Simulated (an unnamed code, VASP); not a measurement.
# Cross-check of GaAs between VASP and the unnamed code

Wanted: the spread between two codes on one cell, functional and k mesh. The cell is taken from a series of VASP runs on this material, whose earlier steps may have relaxed, scaled or displaced it; both programs get it as it stands.

Main program and level: unnamed code; plane waves, with VASP 6.6.1 beside it; relaxation of cell and atoms at PBE and relaxation of cell and atoms at HSE06.

**1. The starting structure**

It takes space group F-43m (No. 216, cubic). Conventional cell: a = 5.747 Å, b = 5.747 Å, c = 5.747 Å, α = 90.00°, β = 90.00°, γ = 90.00°. Nearest to As lie 4 Ga at 2.49 Å. Nearest to Ga lie 4 As at 2.49 Å. Farther neighbours are not listed.

**2. The unnamed code: relaxation of cell and atoms, PBE**

The unnamed code runs on its default PAW (the set named soft_2) files.

The relaxed volume is the usual yardstick between codes: its relative difference is about their pressure difference at one cell divided by the bulk modulus.

File input.yaml:

```yaml
crystal:
  lattice:
    - [0.0, 2.873674235, 2.873674235]
    - [2.873674235, 0.0, 2.873674235]
    - [2.873674235, 2.873674235, 0.0]
  atoms:
    - { symbol: As, position: [0.75, 0.75, 0.75] }
    - { symbol: Ga, position: [0.0, 0.0, 0.0] }
hamiltonian:
  xc: pbe
  pseudopotentials: { kind: paw }
kpoints:
  mp_grid: { grid: [10, 10, 10] }
scf:
  occupations: { method: gaussian, width: 0.03 }
relax:
  f_tol: 0.01
  max_steps: 60
  cell: { stress_tol: 0.05 }
output:
  forces: true
  stress: true
  write_density: true
  write_potential: true
  elf: true
  volumetric_format: npy
```

Command:

```console
> dft run input.yaml --threads 4 --pin off --max-ram 9216MiB --backend cpu --events-out ev --progress --plain --runs-dir out
```

Numbers of over 12 decimals in the logs are rounded to 6 here.

What it wrote:

```text
Engine: dft, aarch64-unknown-linux-gnu
Pseudopotentials: kind: paw
Pseudopotential: As, paw, valence charge 15, recommended cutoff 420 eV (normal), As.paw
Pseudopotential: Ga, paw, valence charge 13, recommended cutoff 420 eV (normal), Ga.paw
Functional definition: PBE
  parameter kappa = 0.804
  parameter beta = 0.066725
  exchange = pbe_x(kappa = kappa, mu = beta*pi^2/3)
  correlation = pbe_c(beta = beta)
Crystal: 2 atoms, lattice volume = 47.462 Å³
Basis set: ecut = 420 eV, 941 PW (Γ), exchange–correlation on 60×60×60 points (8 copies of the dense FFT grid, shifted against one another)
Bands: 18, of which v1, the nominal top of the filled ones, is band 14 counted from 1 (13 counted from 0)
Symmetry: 24 space group operations
Space group: F-43m (ITA 216), of the structure as read, at distance tolerance 3.6e-5 Å
k-points: 47 of 1000 (time reversal used)
Non-local potential: As, projectors of the file, l = 0: 2, l = 1: 2, l = 2: 3, l = 3: 1
Non-local potential: Ga, projectors of the file, l = 0: 2, l = 1: 2, l = 2: 3, l = 3: 1
PAW form: soft (Blöchl's): semilocal exchange-correlation on the pseudo side does not see the compensation charge
PAW one-centre angular grid: As, 590 points (default); XC on 64 Gauss nodes
PAW one-centre angular grid: Ga, 590 points (default); XC on 64 Gauss nodes
Initial density: superposition of atomic densities (neutral atoms: chi_scale 0, normalization atom), corrected by the library's trained network
Initial wavefunctions: pseudopotential atomic-orbital guess
Functional: x = pbe(κ = 0.804, μ = 0.219515), c = pbe(β = 0.066725)
SCF iter   1: F=—  HF=-8639.860675 eV  |F-HF|=—  |Δ(HF+E_count)|=         —  Δρ=1.89e-3  dr2=3.01e-3  ethr=1.77e-3  ⟨swp⟩=6.0  Hψ=4030  notcnv=0
preconditioner: auto → none  [insulator: Δε(μ)=0.143 eV  Ē_g=15.257 eV  σ=0.030 eV  W_gap=1.00  n_scr=14 (ndim 8)  ℏωp=22.9 eV  f_vac=0.104  D(μ)=0.00/eV (n_scr^D=0)  ε∞_Penn≈3.2]
SCF iter   2: F=—  HF=-8639.859628 eV  |F-HF|=—  |Δ(HF+E_count)|=   1.05e-3  Δρ=8.60e-4  dr2=3.58e-4  ethr=1.08e-5  ⟨swp⟩=2.0  Hψ=1833  notcnv=0
SCF iter   3: F=—  HF=-8639.859564 eV  |F-HF|=—  |Δ(HF+E_count)|=   6.39e-5  Δρ=2.92e-4  dr2=5.02e-5  ethr=1.28e-6  ⟨swp⟩=2.0  Hψ=1269  notcnv=0
SCF iter   4: F=—  HF=-8639.859582 eV  |F-HF|=—  |Δ(HF+E_count)|=   1.79e-5  Δρ=1.17e-4  dr2=7.53e-6  ethr=1.79e-7  ⟨swp⟩=2.0  Hψ=1269  notcnv=0
SCF iter   5: F=—  HF=-8639.859590 eV  |F-HF|=—  |Δ(HF+E_count)|=   8.03e-6  Δρ=2.15e-5  dr2=2.04e-7  ethr=2.69e-8  ⟨swp⟩=3.0  Hψ=1274  notcnv=0
SCF iter   6: F=-8639.859591 eV  HF=-8639.859591 eV  |F-HF|=3.13e-9  |Δ(HF+E_count)|=   4.58e-7  Δρ=2.99e-6  dr2=3.93e-9  ethr=3.57e-10  ⟨swp⟩=7.9  Hψ=5156  notcnv=0
SCF 1 converged in 6 iterations: F = -8639.859591 eV  dr2 = 3.93e-9
  greatest PAW one-centre occupation: 0.999 electrons in one spin orbital (limit 2), on the As atom at site 0 (counted from 0), in its partial waves of l = 2
relax step   1: F+E_penalty+E_count = -8639.85959063 eV  Δ(F+E_penalty+E_count) = +0.000e0 eV  max|allowed force component| = 1.110e-16 eV/Å  Δτ_max = 0.0000 Å  P = -0.070 GPa  Ω = 47.462 Å³  (6 SCF iters, dr2 threshold 1.00e-7 eV, accepted)
[...]
relax step   2: F+E_penalty+E_count = -8639.85961170 eV  Δ(F+E_penalty+E_count) = -2.107e-5 eV  max|allowed force component| = 4.077e-17 eV/Å  Δτ_max = 0.0000 Å  P = -0.011 GPa  Ω = 47.415 Å³  energy of the carried Pulay correction = +9.342e-6 eV  (3 SCF iters, dr2 threshold 1.24e-8 eV, accepted)
[...]
relax step   3: F+E_penalty+E_count = -8639.85960513 eV  Δ(F+E_penalty+E_count) = +6.567e-6 eV  max|allowed force component| = 3.209e-17 eV/Å  Δτ_max = 0.0000 Å  P = -0.011 GPa  Ω = 47.415 Å³  stress off target by 1.13e-2 GPa  SCF on the basis re-selected at this cell (its energy is not comparable with the rows above)  (5 SCF iters)
basis re-selected at this cell: Δ(F+E_penalty+E_count) = +6.567e-6 eV, ΔP = -0.000 GPa vs the last step (what re-selecting the basis moved, of the pressure what is left beyond the Pulay correction that the steps carried, after the strain that the cell walked since its last selection, with what the two solves' SCF thresholds leave and, on support functions, any second-order correction that the steps lacked; it is no m [...]
SCF converged after 5 iterations
Free energy (F): -8639.859605 eV
Harris-Foulkes:  -8639.859605 eV  (|F-HF|=0.00e0)
Internal energy: -8639.859605 eV  (E = F + TS)
E sigma→0 (E₀):  -8639.859605 eV
Entropy (-TS):   -0.000000 eV (-0.000 meV/atom)
Fermi energy:    7.624453 eV
--- Per-component energies (eV) ---
  E_band       = -327.445376
  E_kinetic    = 218.182473
  E_local      = -3985.448535  (includes V_loc(G=0)·N_el)
  E_nonlocal   = -245.767606
  E_hartree    = 2001.041142
  E_xc         = -147.830199
  E_vxc        = -136.625113  (∫ρ·V_xc dr)
  E_paw        = -3824.422038  (= ΣΔE_a)
  E_vpaw       = -179.868779  (= ΣTr[D̂ρ^β])
  E_aug_tail   = -0.000108  (compensation charges beyond the density's cutoff)
  E_ewald      = -2655.614733
  E_smearing   = -0.000000  (= −TS)
  E_closure    = 0.000000  (closes the sum)
  Σ components = -8639.859605   (vs F -8639.859605, Δ=0.00e0)
--- Forces (eV/Å), atoms counted from 1 ---
  atom   1  As     0.00000000    -0.00000000    -0.00000000
  atom   2  Ga    -0.00000000     0.00000000     0.00000000
  max |Σ_I F_I| component: 6.07e-17 eV/Å
--- Stress (GPa, compression-positive) ---
       -0.011263       0.000000       0.000000
        0.000000      -0.011263       0.000000
        0.000000       0.000000      -0.011263
  P = ⅓ Tr σ = -0.0113 GPa (-0.113 kbar)
--- Band table (eV; the first three rows and the last of 47) ---
  k-point 0: bands = [... 10 lower, -4.8498, 7.5415, 7.5415, 7.5415, 7.7016, 11.2670, 11.2670, 11.2670]
  k-point 1: bands = [... 10 lower, -4.7405, 5.9762, 7.3951, 7.3951, 8.7775, 11.4740, 11.4877, 11.4877]
  k-point 2: bands = [... 10 lower, -4.4267, 4.2879, 7.0759, 7.0759, 8.9505, 11.9264, 11.9264, 12.5198]
  k-point 46: bands = [... 10 lower, -2.5143, 1.1000, 4.2994, 4.4726, 11.4386, 11.4437, 13.6926, 14.1312]
--- Relaxed structure (2 steps of the walk, 2 accepted, 1 SCFs on fresh bases) ---
  F+E_penalty+E_count = -8639.85960513 eV   max|allowed force component| = 3.209e-17 eV/Å   (the final SCF, on the basis selected at the relaxed cell)
  cell:  # Å, volume = 47.4155 Å³
    - [0, 2.872743, 2.872743]
    - [2.872743, 0, 2.872743]
    - [2.872743, 2.872743, 0]
  atoms:
    - { symbol: As, position: [0.750000, 0.750000, 0.750000] }
    - { symbol: Ga, position: [0, 0, 0] }
```

Elapsed: 3.1 s, on 4 threads of Arm Neoverse V1, shared host; peak memory 0.4 GiB; 11 s of CPU time.

**3. VASP: relaxation of cell and atoms, PBE**

The same cell, functional, mesh and smearing now go to VASP, with its own data sets and cutoff.

Lines of VASP's logs that name or quote its potential files are left out.

File INCAR:

```
SYSTEM = GaAs
PREC = Accurate
ENCUT = 450
EDIFF = 1E-07
NELM = 100
ISMEAR = 0
SIGMA = 0.03
LREAL = .FALSE.
ALGO = Normal
GGA = PE
NBANDS = 15
LORBIT = 11
LWAVE = .FALSE.
LCHARG = .FALSE.
KPAR = 4
IBRION = 2
NSW = 50
ISIF = 3
EDIFFG = -0.002
```

File POSCAR:

```
GaAs
1.0
    0.0000000000      2.8736742350      2.8736742350
    2.8736742350      0.0000000000      2.8736742350
    2.8736742350      2.8736742350      0.0000000000
As Ga
1 1
Direct
    0.7500000000      0.7500000000      0.7500000000
    0.0000000000      0.0000000000      0.0000000000
```

File KPOINTS:

```
Automatic mesh
0
Gamma
10 10 10
0 0 0
```

Potentials, in the order of the species: As and Ga_d (PBE family, release 64).

Command:

```console
> mpirun -np 4 vasp_std
```

What it wrote:

```text
[banner, memory and clock lines left out]
running    4 mpi-ranks, on    1 nodes
 distrk:  each k-point on    1 cores,    4 groups
 distr:  one band on    1 cores,    1 groups

 POSCAR found type information on POSCAR AsGa
 POSCAR found :  2 types and       2 ions
 LDA part: xc-table for (Slater+PW92), standard interpolation
 POSCAR, INCAR and KPOINTS ok, starting setup
 FFT: planning ... GRIDC
 FFT: planning ... GRID_SOFT
 FFT: planning ... GRID
 WAVECAR not read
 entering main loop
       N       E                     dE             d eps       ncg     rms          rms(c)
DAV:   1     0.770583622268E+02    0.77058E+02   -0.83457E+03  1426   0.149E+03
DAV:   2    -0.242919939502E+01   -0.79488E+02   -0.76314E+02  1585   0.290E+02
DAV:   3    -0.833082998598E+01   -0.59016E+01   -0.58804E+01  1704   0.656E+01
DAV:   4    -0.842303757157E+01   -0.92208E-01   -0.92195E-01  1671   0.925E+00
DAV:   5    -0.842449397185E+01   -0.14564E-02   -0.14564E-02  1803   0.102E+00    0.276E+00
DAV:   6    -0.828698267525E+01    0.13751E+00   -0.22192E-01  2135   0.791E+00    0.165E+00
DAV:   7    -0.827048073161E+01    0.16502E-01   -0.58933E-02  1822   0.176E+00    0.556E-01
DAV:   8    -0.827134746120E+01   -0.86673E-03   -0.97824E-03  1725   0.118E+00    0.908E-02
DAV:   9    -0.827173537058E+01   -0.38791E-03   -0.94865E-04  1718   0.403E-01    0.530E-02
DAV:  10    -0.827180238825E+01   -0.67018E-04   -0.68101E-05  1784   0.793E-02    0.288E-02
DAV:  11    -0.827185626878E+01   -0.53881E-04   -0.79963E-05  1536   0.689E-02    0.372E-03
DAV:  12    -0.827185662073E+01   -0.35195E-06   -0.13246E-06  1823   0.156E-02    0.151E-03
DAV:  13    -0.827185704134E+01   -0.42061E-06   -0.55411E-07  1683   0.555E-03    0.607E-04
DAV:  14    -0.827185703601E+01    0.53265E-08   -0.11678E-08  1349   0.130E-03
   1 F= -.82718570E+01 E0= -.82718570E+01  d E =-.827186E+01
[...]
2 F= -.82718591E+01 E0= -.82718591E+01  d E =-.209011E-05
[...]
3 F= -.82718597E+01 E0= -.82718596E+01  d E =-.262396E-05
 curvature:  -0.35 expect dE=-0.217E-05 dE for cont linesearch -0.217E-05
 ZBRENT: interpolating
 opt :   0.9020  next Energy=    -8.271859 (dE=-0.226E-05)
 bond charge predicted
       N       E                     dE             d eps       ncg     rms          rms(c)
DAV:   1    -0.827186328968E+01   -0.35609E-05   -0.45494E-05  1795   0.121E-01    0.110E-02
DAV:   2    -0.827186038253E+01    0.29071E-05   -0.48486E-06  1774   0.465E-02    0.507E-03
DAV:   3    -0.827185956523E+01    0.81730E-06   -0.81698E-07  1760   0.166E-02    0.110E-03
DAV:   4    -0.827185944950E+01    0.11573E-06   -0.63994E-08   803   0.351E-03    0.404E-04
DAV:   5    -0.827185941225E+01    0.37254E-07   -0.89865E-09   754   0.126E-03
   4 F= -.82718594E+01 E0= -.82718593E+01  d E =-.237624E-05
 curvature:  -0.03 expect dE=-0.246E-07 dE for cont linesearch -0.246E-07
 trial: gam= 0.00000 g(F)=  0.638E-45 g(S)=  0.884E-06 ort =-0.270E-05 (trialstep = 0.980E+00)
 search vector abs. value=  0.884E-06
 reached required accuracy - stopping structural energy minimisation
```

Hardware: 4 MPI ranks of Intel Xeon Platinum 8259CL at 2.50GHz (Skylake/Cascade Lake), shared host.

Parts of OUTCAR (step 3):

```text
ion  position               nearest neighbor table
   1  0.750  0.750  0.750-   2 2.49   2 2.49   2 2.49   2 2.49
   2  0.000  0.000  0.000-   1 2.49   1 2.49   1 2.49   1 2.49

  LATTYP: Found a face centered cubic cell.
 ALAT       =     5.7473484700

 Subroutine GETGRP returns: Found 24 space group operations
 (whereof 24 operations were pure point group operations)

The static configuration has the point symmetry T_d .

 Found     47 irreducible k-points:

   k-points           NKPTS =     47   k-points in BZ     NKDIM =     47   number of bands    NBANDS=     15

   dimension x,y,z NGX =    28 NGY =   28 NGZ =   28
   dimension x,y,z NGXF=    56 NGYF=   56 NGZF=   56

   ENCUT  =  450.0 eV  33.07 Ry    5.75 a.u.   7.03  7.03  7.03*2*pi/ulx,y,z

   NELECT =      18.0000    total number of electrons

 k-points in reciprocal lattice and weights: Automatic mesh
   0.00000000  0.00000000  0.00000000       0.001
   0.10000000  0.00000000  0.00000000       0.008
   0.20000000  0.00000000  0.00000000       0.008
   0.30000000  0.00000000  0.00000000       0.008
   0.40000000  0.00000000  0.00000000       0.008
   0.50000000  0.00000000  0.00000000       0.004
   0.10000000  0.10000000  0.00000000       0.006
   0.20000000  0.10000000  0.00000000       0.024
   0.30000000  0.10000000  0.00000000       0.024
[...]
-0.30000000  0.40000000  0.20000000       0.024
  -0.30000000  0.50000000  0.20000000       0.012

 average (electrostatic) potential at core
       1 -50.7486       2 -66.7880

 E-fermi :   3.5524

 k-point     1 :       0.0000    0.0000    0.0000
  band No.  band energies     occupation
    ...
      5     -11.1843      2.00000
      6      -8.9048      2.00000
      7       3.4755      1.99971
      8       3.4755      1.99971
      9       3.4755      1.99971
     10       3.6231      0.00086
     11       7.1861      0.00000
     12       7.1861      0.00000
     13       7.1861      0.00000
     14      10.9088      0.00000
    ...

 k-point     2 :       0.1000    0.0000    0.0000
  band No.  band energies     occupation
    ...
      5     -11.1844      2.00000
      6      -8.7958      2.00000
      7       1.9062      2.00000
      8       3.3289      2.00000
      9       3.3289      2.00000
     10       4.7017      0.00000
     11       7.3953      0.00000
     12       7.4066      0.00000
     13       7.4066      0.00000
     14      11.5316      0.00000
    ...

 k-point     3 :       0.2000    0.0000    0.0000
  band No.  band energies     occupation
    ...
      5     -11.1843      2.00000
      6      -8.4828      2.00000
      7       0.2193      2.00000
      8       3.0096      2.00000
      9       3.0096      2.00000
     10       4.8727      0.00000
     11       7.8447      0.00000
     12       7.8447      0.00000
     13       8.4428      0.00000
     14      12.3694      0.00000
    ...

  Total       -0.0034946     -0.0034946     -0.0034946      0.0000000      0.0000000     -0.0000000
  in kB       -0.1178872     -0.1178872     -0.1178872      0.0000000      0.0000000     -0.0000000
  external PRESSURE =      -0.1178872 kB  Pullay stress =       0.0000000 kB

  energy-cutoff  :      450.00
  volume of cell :       47.49
      direct lattice vectors                 reciprocal lattice vectors
    -0.000000000  2.874342721  2.874342721    -0.173952812  0.173952812  0.173952812
     2.874342721  0.000000000  2.874342721     0.173952812 -0.173952812  0.173952812
     2.874342721  2.874342721  0.000000000     0.173952812  0.173952812 -0.173952812

 POSITION                                       TOTAL-FORCE (eV/Angst)
 -----------------------------------------------------------------------------------
      4.31151      4.31151      4.31151         0.000000      0.000000      0.000000
      5.74869      5.74869      5.74869        -0.000000     -0.000000     -0.000000
 -----------------------------------------------------------------------------------
    total drift:                               -0.000003     -0.000003     -0.000003

  FREE ENERGIE OF THE ION-ELECTRON SYSTEM (eV)
  ---------------------------------------------------
  free  energy   TOTEN  =        -8.2718594122 eV

  energy  without entropy=       -8.2718592761  energy(sigma->0) =       -8.27185934

 reached required accuracy - stopping structural energy minimisation

 total charge
# of ion       s       p       d       tot
------------------------------------------
    1        1.214   1.562   0.028   2.804
    2        0.883   0.753   9.986  11.622
--------------------------------------------------
tot          2.098   2.316  10.013  14.426

[... 3 further parts left out ...]
```

CONTCAR:

```
GaAs
   1.00000000000000
    -0.0000000000000000    2.8743427207781647    2.8743427207781647
     2.8743427207781647    0.0000000000000000    2.8743427207781647
     2.8743427207781647    2.8743427207781647    0.0000000000000000
  As              Ga
     1     1
Direct
     0.7500000000000000    0.7500000000000000    0.7500000000000000
     1.0000000000000000    1.0000000000000000    1.0000000000000000
```

The run keeps the 24 symmetry operations of its start, so it cannot find a distortion of lower symmetry.

**4. Side by side**

Known differences besides the potentials themselves: both relaxations stop at a tolerance, which leaves soft axes loose, and VASP keeps its plane-wave basis; the data sets hold 28 valence electrons in the unnamed code (default PAW (the set named soft_2) files) and 18 in VASP; the cutoff is 420 eV in the unnamed code and 450 eV in VASP; VASP leaves aspherical gradient terms in its spheres out (LASPH is not set), the unnamed code keeps them; the unnamed code adds a Pulay correction to the stress that steers its cell, VASP none. Total energies have different zeros and are not compared.

Both answers:

| quantity | unnamed code | VASP | difference |
| --- | --- | --- | --- |
| volume (Å³) | 47.42 | 47.49 | -0.17 % |
| edge a after relaxation, in the typed setting (Å) | 4.063 | 4.065 | -0.05 % |

The walks stopped with -0.01 GPa left in the unnamed code and -0.01 GPa in VASP; each walk ends within a tolerance, so the volume difference is uncertain by about these residues over the bulk modulus, most in soft cells.

(Part 1 of 2 ends here.)

[Lines on the potential files, build, host, timing and source positions are cut from VASP's logs without a mark.]

[Logs are printed without paths, hosts, clocks, repeated set-up lines and the standing remarks that a program may print on its own settings, such as how far it seeks lower states.]

[Hosts, paths, dates, database ids (printed as entryN), source tags and the programs' standing remarks are cut or masked in the printed files.]
